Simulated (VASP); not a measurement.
# TaTi (P4/nmm) in VASP: single point with PBEsol

Aim: the single point of TaTi with PBEsol.

Everything below comes from runs of VASP 6.6.1. Logs are shortened: lines on timing, memory, paths and dates and some standing lists are left out, and cuts for length are marked.

## 1. The cell of the first run

It takes space group P4/nmm (No. 129, tetragonal). The conventional cell has a = 3.264 Å, b = 3.264 Å, c = 6.431 Å, α = 90.00°, β = 90.00°, γ = 90.00°. Within 3.7 Å of Ta (site symmetry 4mm) lie 8 Ta at 2.80 to 3.26 Å and 6 Ti at 2.80 to 3.26 Å. Ti (site symmetry 4mm) has 6 Ta at 2.80 to 3.26 Å and 8 Ti at 2.86 to 3.26 Å within 3.7 Å.

## 2. Single point, PBEsol

INCAR

```
SYSTEM = TaTi
PREC = Accurate
ENCUT = 520
EDIFF = 1E-7
ISMEAR = 0
SIGMA = 0.1
LREAL = .FALSE.
LASPH = .TRUE.
NELM = 60
ALGO = Fast
ISIF = 2
LWAVE = .FALSE.
LCHARG = .TRUE.
GGA = PS
LELF = .TRUE.
LVHAR = .TRUE.
NBANDS = 31
```

KPOINTS

```
Automatic mesh
0
G
  12 12 6
  0 0 0
```

POSCAR

```
TaTi
1.0
    3.2640075485      0.0000000000      0.0000000000
    0.0000000000      3.2640075485      0.0000000000
    0.0000000000      0.0000000000      6.4307110724
Ta Ti
2 2
Direct
    0.0000000000      0.0000000000      0.0020183384
    0.5000000000      0.5000000000      0.2479816616
    0.0000000000      0.0000000000      0.4942988142
    0.5000000000      0.5000000000      0.7557011858
```

Potentials or basis: VASP PAW PBE potentials, release 64 (Ta_pv, Ti_sv).

Launch:

```sh
$ cat potpaw_PBE.64/Ta_pv/POTCAR potpaw_PBE.64/Ti_sv/POTCAR > POTCAR
$ mpirun -np 1 vasp_std > vasp.out
```

OUTCAR:

```text
SYSTEM = TaTi
   PREC = Accurate
   ENCUT = 520
   EDIFF = 1E-7
   ISMEAR = 0
   LREAL = .FALSE.
   LASPH = .TRUE.
   NELM = 60
   ISIF = 2
   GGA = PS

 ion  position               nearest neighbor table
   1  0.000  0.000  0.002-   2 2.80   2 2.80   2 2.80   2 2.80   4 2.80   4 2.80   4 2.80   4 2.80
                             3 3.17
   2  0.500  0.500  0.248-   1 2.80   1 2.80   1 2.80   1 2.80   3 2.80   3 2.80   3 2.80   3 2.80
                             4 3.17
   3  0.000  0.000  0.494-   2 2.80   2 2.80   2 2.80   2 2.80   4 2.86   4 2.86   4 2.86   4 2.86
                             1 3.17
   4  0.500  0.500  0.756-   1 2.80   1 2.80   1 2.80   1 2.80   3 2.86   3 2.86   3 2.86   3 2.86
                             2 3.17

  LATTYP: Found a simple tetragonal cell.
 ALAT       =     3.2640075485
 C/A-ratio  =     1.9701887869

  Lattice vectors:

 A1 = (   3.2640075485,   0.0000000000,   0.0000000000)
 A2 = (   0.0000000000,   3.2640075485,   0.0000000000)
 A3 = (   0.0000000000,   0.0000000000,   6.4307110724)

Analysis of symmetry for initial positions (statically):
=====================================================================
 Subroutine PRICEL returns:
 Original cell was already a primitive cell.

 Routine SETGRP: Setting up the symmetry group for a
 simple tetragonal supercell.

 Subroutine GETGRP returns: Found 16 space group operations
 (whereof  8 operations were pure point group operations)
 out of a pool of 16 trial point group operations.

The static configuration has the point symmetry C_4v.
 The point group associated with its full space group is D_4h.

Analysis of symmetry for dynamics (positions and initial velocities):
=====================================================================
 Subroutine PRICEL returns:
 Original cell was already a primitive cell.

 Routine SETGRP: Setting up the symmetry group for a
 simple tetragonal supercell.

 Subroutine GETGRP returns: Found 16 space group operations
 (whereof  8 operations were pure point group operations)
 out of a pool of 16 trial point group operations.

The dynamic configuration has the point symmetry C_4v.
 The point group associated with its full space group is D_4h.

 Subroutine INISYM returns: Found 16 space group operations
 (whereof  8 operations are pure point group operations),
 and found     1 'primitive' translations

----------------------------------------------------------------------------------------

                                     Primitive cell

  volume of cell :      68.5112

  direct lattice vectors                    reciprocal lattice vectors
     3.264007548  0.000000000  0.000000000     0.306371840  0.000000000  0.000000000
     0.000000000  3.264007548  0.000000000     0.000000000  0.306371840  0.000000000
     0.000000000  0.000000000  6.430711072     0.000000000  0.000000000  0.155503799

  length of vectors
     3.264007548  3.264007548  6.430711072     0.306371840  0.306371840  0.155503799

  position of ions in fractional coordinates (direct lattice)
     0.000000000  0.000000000  0.002018338
     0.500000000  0.500000000  0.247981662
     0.000000000  0.000000000  0.494298814
     0.500000000  0.500000000  0.755701186

  ion indices of the primitive-cell ions
   primitive index   ion index
                 1           1
                 2           2
                 3           3
                 4           4

----------------------------------------------------------------------------------------

 KPOINTS: Automatic mesh

Automatic generation of k-mesh.
 Grid dimensions read from file:
 generate k-points for:   12   12    6

 Generating k-lattice:

  Cartesian coordinates                     Fractional coordinates (reciprocal lattice)
     0.025530987  0.000000000  0.000000000     0.083333333  0.000000000  0.000000000
     0.000000000  0.025530987  0.000000000     0.000000000  0.083333333  0.000000000
     0.000000000  0.000000000  0.025917300     0.000000000  0.000000000  0.166666667

  Length of vectors
     0.025530987  0.025530987  0.025917300

  Shift w.r.t. Gamma in fractional coordinates (k-lattice)
     0.000000000  0.000000000  0.000000000

 Subroutine IBZKPT returns following result:
 ===========================================

 Found    112 irreducible k-points:

 Following reciprocal coordinates:
            Coordinates               Weight
  0.000000  0.000000  0.000000      1.000000
  0.083333  0.000000  0.000000      4.000000
  0.166667  0.000000  0.000000      4.000000
  0.250000  0.000000  0.000000      4.000000
  0.333333  0.000000  0.000000      4.000000
  0.416667  0.000000  0.000000      4.000000
[... 16 lines left out ...]
  0.333333  0.333333  0.000000      4.000000
  0.416667  0.333333  0.000000      8.000000
 [... further k-points ...]
   k-points           NKPTS =    112   k-points in BZ     NKDIM =    112   number of bands    NBANDS=     31
   number of dos      NEDOS =    301   number of ions     NIONS =      4
   total plane-waves  NPLWV =  27648
   dimension x,y,z NGX =    24 NGY =   24 NGZ =   48
   dimension x,y,z NGXF=    48 NGYF=   48 NGZF=   96
   ions per type =               2   2
   NGX,Y,Z   is equivalent  to a cutoff of  12.22, 12.22, 12.41 a.u.
   NGXF,Y,Z  is equivalent  to a cutoff of  24.45, 24.45, 24.82 a.u.
 SYSTEM =  TaTi
   PREC   = accura    normal or accurate (medium, high low for compatibility)
   ISTART =      0    job   : 0-new  1-cont  2-samecut
   ICHARG =      2    charge: 1-file 2-atom 10-const
   ISPIN  =      1    spin polarized calculation?
   LNONCOLLINEAR =      F non collinear calculations
   LSORBIT =      F    spin-orbit coupling
   LASPH  =      T    aspherical Exc in radial PAW
   ENCUT  =  520.0 eV  38.22 Ry    6.18 a.u.   6.07  6.07 11.96*2*pi/ulx,y,z
   NELM   =     60;   NELMIN=  2; NELMDL= -5     # of ELM steps
   EDIFF  = 0.1E-06   stopping-criterion for ELM
   LREAL  =      F    real-space projection
   EDIFFG = 0.1E-05   stopping-criterion for IOM
   NSW    =      0    number of steps for IOM
   IBRION =     -1    ionic relax: 0-MD 1-quasi-New 2-CG
   NFREE  =      0    steps in history (QN), initial steepest desc. (CG)
   ISIF   =      2    stress and relaxation
   ISYM   =      2    0-nonsym 1-usesym 2-fastsym
   POTIM  = 0.5000    time-step for ionic-motion
   TEBEG  =    0.0;   TEEND  =   0.0 temperature during run
   PSTRESS=    0.0 pullay stress
   NELECT =      46.0000    total number of electrons
   NUPDOWN=      -1.0000    fix difference up-down
   EMIN   =  10.00;   EMAX   =-10.00  energy-range for DOS
   EFERMI =   0.00;   METHOD = LEGACY
   ISMEAR =     0;   SIGMA  =   0.10  broadening in eV -4-tet -1-fermi 0-gaus
   EFERMI_NEDOS =   21; number of points for ismear=-14 and -15
   IALGO  =     68    algorithm
   IMIX   =      4    mixing-type and parameters
     AMIX     =   0.40;   BMIX     =  1.00
     AMIX_MAG =   1.60;   BMIX_MAG =  1.00
  volume/ion in A,a.u.               =      17.13       115.58
  Fermi-wavevector in a.u.,A,eV,Ry     =   1.433531  2.708980 27.960113  2.055010
  Thomas-Fermi vector in A             =   2.553039
   LORBIT       =      0    0 simple, 1 ext, 2 COOP (PROOUT), +10 PAW based schemes
   GGA     = PS    functional components
   LHFCALC =     F    Hartree Fock is set to
   AEXX    =    0.0000 exact exchange contribution
   IVDW    =     0    specifies the selected vdW correction
   LEPSILON=     F    determine dielectric tensor
   LRPA    =     F    only Hartree local field effects (RPA)
 non-spin polarized calculation
 RMM-DIIS sequential band-by-band and
 Gauss-broadening in eV      SIGMA  =   0.10
  energy-cutoff  :      520.00
  volume of cell :       68.51
 maximum number of plane-waves:      1872
   NGX = 13   NGY = 13   NGZ = 23

 number of electron      46.0000023 magnetization

 Free energy of the ion-electron system (eV)
  ---------------------------------------------------
  ext. energy  EPLUGINS =         0.00000000
  ---------------------------------------------------
  free energy    TOTEN  =       -41.53355114 eV

  energy without entropy =      -41.49370665  energy(sigma->0) =      -41.51362890

 E-fermi :   6.9374     XC(G=0): -12.3551

 val. band max:        6.9363260241   @ k =   0.1667   0.0000   0.1667
 cond. band min:       6.9415886851   @ k =   0.4167   0.2500   0.3333
 fundamental gap:      0.0052626610
 Fermi energy:         6.9374258595

 k-point     1 :       0.0000    0.0000    0.0000
  band No.  band energies     occupation
      1     -49.2166      2.00000
      2     -49.1153      2.00000
      3     -26.8724      2.00000
      4     -26.7811      2.00000
      5     -26.7811      2.00000
      6     -26.4718      2.00000
[... 23 lines left out ...]
     30       9.7457      0.00000
     31       9.8359      0.00000

 k-point     2 :       0.0833    0.0000    0.0000
  band No.  band energies     occupation
      1     -49.2142      2.00000
      2     -49.1163      2.00000
      3     -26.8810      2.00000
      4     -26.8135      2.00000
      5     -26.7696      2.00000
      6     -26.4570      2.00000
[... 23 lines left out ...]
     30       9.7683      0.00000
     31      10.0898      0.00000

 k-point     3 :       0.1667    0.0000    0.0000
  band No.  band energies     occupation
      1     -49.2073      2.00000
      2     -49.1195      2.00000
      3     -26.9086      2.00000
      4     -26.8884      2.00000
      5     -26.7363      2.00000
      6     -26.4289      2.00000
[... 23 lines left out ...]
     30      10.1737      0.00000
     31      10.4774      0.00000

 k-point     4 :       0.2500    0.0000    0.0000
  band No.  band energies     occupation
      1     -49.1967      2.00000
      2     -49.1250      2.00000
      3     -26.9726      2.00000
      4     -26.9560      2.00000
      5     -26.6845      2.00000
      6     -26.4046      2.00000
[... 23 lines left out ...]
     30       9.8554      0.00000
     31      10.1335      0.00000

 k-point     5 :       0.3333    0.0000    0.0000
  band No.  band energies     occupation
      1     -49.1837      2.00000
      2     -49.1329      2.00000
      3     -27.0431      2.00000
      4     -27.0141      2.00000
      5     -26.6194      2.00000
      6     -26.3870      2.00000
[... 23 lines left out ...]
     30       9.9268      0.00000
     31       9.9418      0.00000
[... 542 lines left out ...]
     30      10.3424      0.00000
     31      10.8022      0.00000

 k-point    22 :       0.5000    0.2500    0.0000
  band No.  band energies     occupation
      1     -49.1504      2.00000
      2     -49.1504      2.00000
      3     -27.0608      2.00000
      4     -27.0608      2.00000
      5     -26.6695      2.00000
      6     -26.6695      2.00000
[... 23 lines left out ...]
     30      10.2364      0.00000
     31      10.8652      0.00000

 k-point    23 :       0.3333    0.3333    0.0000
  band No.  band energies     occupation
      1     -49.1631      2.00000
      2     -49.1377      2.00000
      3     -27.0404      2.00000
      4     -27.0279      2.00000
      5     -26.7905      2.00000
      6     -26.5746      2.00000
[... 23 lines left out ...]
     30      10.4096      0.00000
     31      10.7980      0.00000

 k-point    24 :       0.4167    0.3333    0.0000
  band No.  band energies     occupation
      1     -49.1550      2.00000
      2     -49.1418      2.00000
      3     -27.0731      2.00000
      4     -27.0609      2.00000
      5     -26.7352      2.00000
      6     -26.6127      2.00000
[... 23 lines left out ...]
     30      10.4351      0.00000
     31      11.2053      0.00000

 [... further k-points ...]
[... 5 lines left out ...]
  --------------------------------------------------------------------------------------
  -------------------------------------------------------------------------------------
  Total        0.0176816      0.0176816     -0.0140151      0.0000000     -0.0000000      0.0000000
  in kB        0.4134953      0.4134953     -0.3277512      0.0000000     -0.0000000      0.0000000
  external PRESSURE =       0.1664131 kB  Pullay stress =       0.0000000 kB

 VOLUME and BASIS-vectors are now :
 -----------------------------------------------------------------------------
  energy-cutoff  :      520.00
  volume of cell :       68.51
      direct lattice vectors                 reciprocal lattice vectors
     3.264007548  0.000000000  0.000000000     0.306371840  0.000000000  0.000000000
     0.000000000  3.264007548  0.000000000     0.000000000  0.306371840  0.000000000
     0.000000000  0.000000000  6.430711072     0.000000000  0.000000000  0.155503799

 POSITION                                       TOTAL-FORCE (eV/Angst)
 -----------------------------------------------------------------------------------
      0.00000      0.00000      0.01298         0.000000     -0.000000     -0.013220
      1.63200      1.63200      1.59470         0.000000      0.000000      0.013220
      0.00000      0.00000      3.17869         0.000000     -0.000000      0.004805
      1.63200      1.63200      4.85970        -0.000000      0.000000     -0.004805
 -----------------------------------------------------------------------------------
    total drift:                                0.000000     -0.000000     -0.000000

  FREE ENERGIE OF THE ION-ELECTRON SYSTEM (eV)
  ---------------------------------------------------
  free  energy   TOTEN  =       -41.5335511395 eV

  energy  without entropy=      -41.4937066525  energy(sigma->0) =      -41.51362890
```

Run time: 15 min. Hardware: 1 thread of Intel Xeon 8259CL, shared host; peak memory 0.33 GiB.

What came out:

```
Free energy            : -41.5336 eV
Pressure               : 0.0 GPa
Largest force          : 0.013 eV/Å
Band gap on the k mesh : zero (bands 23 and 24 overlap by 1.90 eV)
```

Forces on the atoms (eV/Å):
```
Ta   0.000  0.000 -0.013
Ta   0.000  0.000  0.013
Ti   0.000  0.000  0.005
Ti   0.000  0.000 -0.005
```

Caveat: the PAW data sets were made with another functional, which shifts forces and pressure a little; spin-orbit coupling is left out, which moves the levels of the heavy elements.
